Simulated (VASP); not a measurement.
A run of VASP 6.6.1:

File INCAR:

```
SYSTEM = GdGa2
ALGO     = Normal         ! electronic algorithm
EDIFF    = 1E-7           ! SCF threshold, eV
ENCUT    = 520            ! plane-wave cutoff, eV
GGA      = PS             ! functional
ISIF     = 2              ! what is computed and relaxed
ISMEAR   = -1             ! smearing method
ISPIN    = 2              ! spin polarisation
LASPH    = .TRUE.         ! aspherical terms in the spheres
LCHARG   = .FALSE.        ! write CHGCAR
LMAXMIX  = 6              ! l up to which the mixer works
LORBIT   = 11             ! projections on sites
LREAL    = .FALSE.        ! projectors in reciprocal space
LWAVE    = .FALSE.        ! write WAVECAR
MAGMOM   = 7 0 0          ! initial moments
NBANDS   = 33             ! bands
NELM     = 150            ! most SCF steps
PREC     = Accurate       ! precision mode
SIGMA    = 0.03           ! smearing width, eV
```

The input KPOINTS:

```
k-points
0
G
  8 8 5
  0 0 0
```

Contents of POSCAR:

```
GdGa2
1.0
    4.2230000000      0.0000000000      0.0000000000
   -2.1115000000      3.6572252802      0.0000000000
    0.0000000000      0.0000000000      4.1370000000
Gd Ga
1 2
Direct
    0.0000000000      0.0000000000      0.0000000000
    0.3333333333      0.6666666667      0.5000000000
    0.6666666667      0.3333333333      0.5000000000
```

Potentials or basis: VASP PAW PBE potentials, release 64 (Gd, Ga_d).

Run with:

```sh
$ cat potpaw_PBE.64/Gd/POTCAR potpaw_PBE.64/Ga_d/POTCAR > POTCAR
$ mpirun -np 1 vasp_std > vasp.out
```

Hardware: 1 thread of Intel(R) Xeon(R) Platinum 8259CL CPU @ 2.50GHz (Skylake/Cascade Lake), with other jobs on the host.

Task: How long does it take, and how much memory?

Result: Wall time 4.6 min on 1 thread of Intel(R) Xeon(R) Platinum 8259CL CPU @ 2.50GHz (Skylake/Cascade Lake), with other jobs on the host, peak memory 0.29 GiB. Counts: scf iterations 40, k points 30.
